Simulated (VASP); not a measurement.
Runs of VASP 6.6.1 on K2Pt. All rows change the cell; the cell of one of them follows. The structure is orthorhombic, space group Immm (No. 71). Conventional cell: a = 5.080 Å, b = 5.615 Å, c = 7.563 Å, α = 90.00°, β = 90.00°, γ = 90.00°. K (site symmetry mm2) has 4 Pt at 3.17 to 3.38 Å as nearest neighbours. Pt (site symmetry mmm) is surrounded by 8 K at 3.17 to 3.38 Å. The cell comes from a database or a generator and needn't be the stable form of this composition.

```tsv
cell	gap on the mesh (eV)	pressure (GPa)	largest force (eV/Å)
strain -0.1000 x Voigt [0, 0, 0, 0, 1, 0], atoms carried along	1.21	-0.3	0.11
strain +0.0250 x Voigt [0, 0, 0, 0, 1, 0], atoms carried along	(b)	-0.5	0.03
strain +0.0875 x Voigt [0, 0, 0, 0, 1, 0], atoms carried along	1.22	-0.4	(a)
strain +0.0625 x Voigt [0, 0, 0, 0, 1, 0], atoms carried along	1.25	-0.4	(c)
```

Alike in all rows: task single point; level PBEsol; potentials or basis VASP PAW PBE potentials, release 64 (K_sv, Pt); no spin polarisation; k mesh 6 × 6 × 6; cutoff (eV) 520; smearing gaussian 0.05 eV.

**Question.** Estimate the missing entries.

**Answer.** (a) 0.09; (b) 1.30; (c) 0.06.

Caveats: the PAW data sets were made with another functional, which shifts forces and pressure a little; spin-orbit coupling is left out, which moves the levels of the heavy elements.

A k mesh can miss the band edges, and the runs leave out spin-orbit coupling on Pt.

Timing: 4 timed runs behind this (PBEsol single point; inputs of 3 atoms) took 85 s to 1.7 min of wall time each, on one MPI rank of Intel Xeon Platinum 8488C (Sapphire Rapids). Launch command: `mpirun -np 1 vasp_std > vasp.out`. The hosts were shared with other jobs.
